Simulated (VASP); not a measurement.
# AlNi: self-consistent run, by LSFBXC

AlNi, C2/m (no. 12), 2 atoms in the cell. PBE; PAW potentials Ni, Al (PBE set).

| LSFBXC | Pressure (GPa) | Gap on the mesh (eV) | Time (s) |
|---|---|---|---|
| default | 2.02 | 0.000 | 146 |
| .TRUE. | 2.00 | 0.000 | 140 |

## Input of the first row

INCAR:
```
SYSTEM = AlNi
PREC = Accurate ; ENCUT = 520
EDIFF = 1E-6 ; ISMEAR = 1
SIGMA = 0.1 ; LREAL = .FALSE.
LASPH = .TRUE. ; ALGO = Normal
NELM = 200 ; ISIF = 2
LWAVE = .FALSE. ; LCHARG = .FALSE.
LORBIT = 11 ; LMAXMIX = 4
LNONCOLLINEAR = .TRUE. ; MAGMOM = 0.498 0.227 0.404 0 0 0
ISYM = -1
```

KPOINTS:
```
k-points
0
Gamma
  8 8 5
```

POSCAR:
```
AlNi
1.0
    2.3006810000     -1.3946800000      0.0000000000
    2.3006810000      1.3946800000      0.0000000000
   -1.3564510000      0.0000000000      3.8808380000
Ni Al
1 1
Direct
    0.5000000000      0.5000000000      0.5000000000
    0.0000000000      0.0000000000      0.0000000000
```

Commands:
```
cat potpaw_PBE.64/Ni/POTCAR potpaw_PBE.64/Al/POTCAR > POTCAR
mpirun -np 1 vasp_ncl > vasp.out
```

Changes of the last row against the first:
```
+ LSFBXC = True
```

VASP 6.6.1 took 146 s on 1 core (Intel Xeon 6975P-C (Granite Rapids)), a shared host.
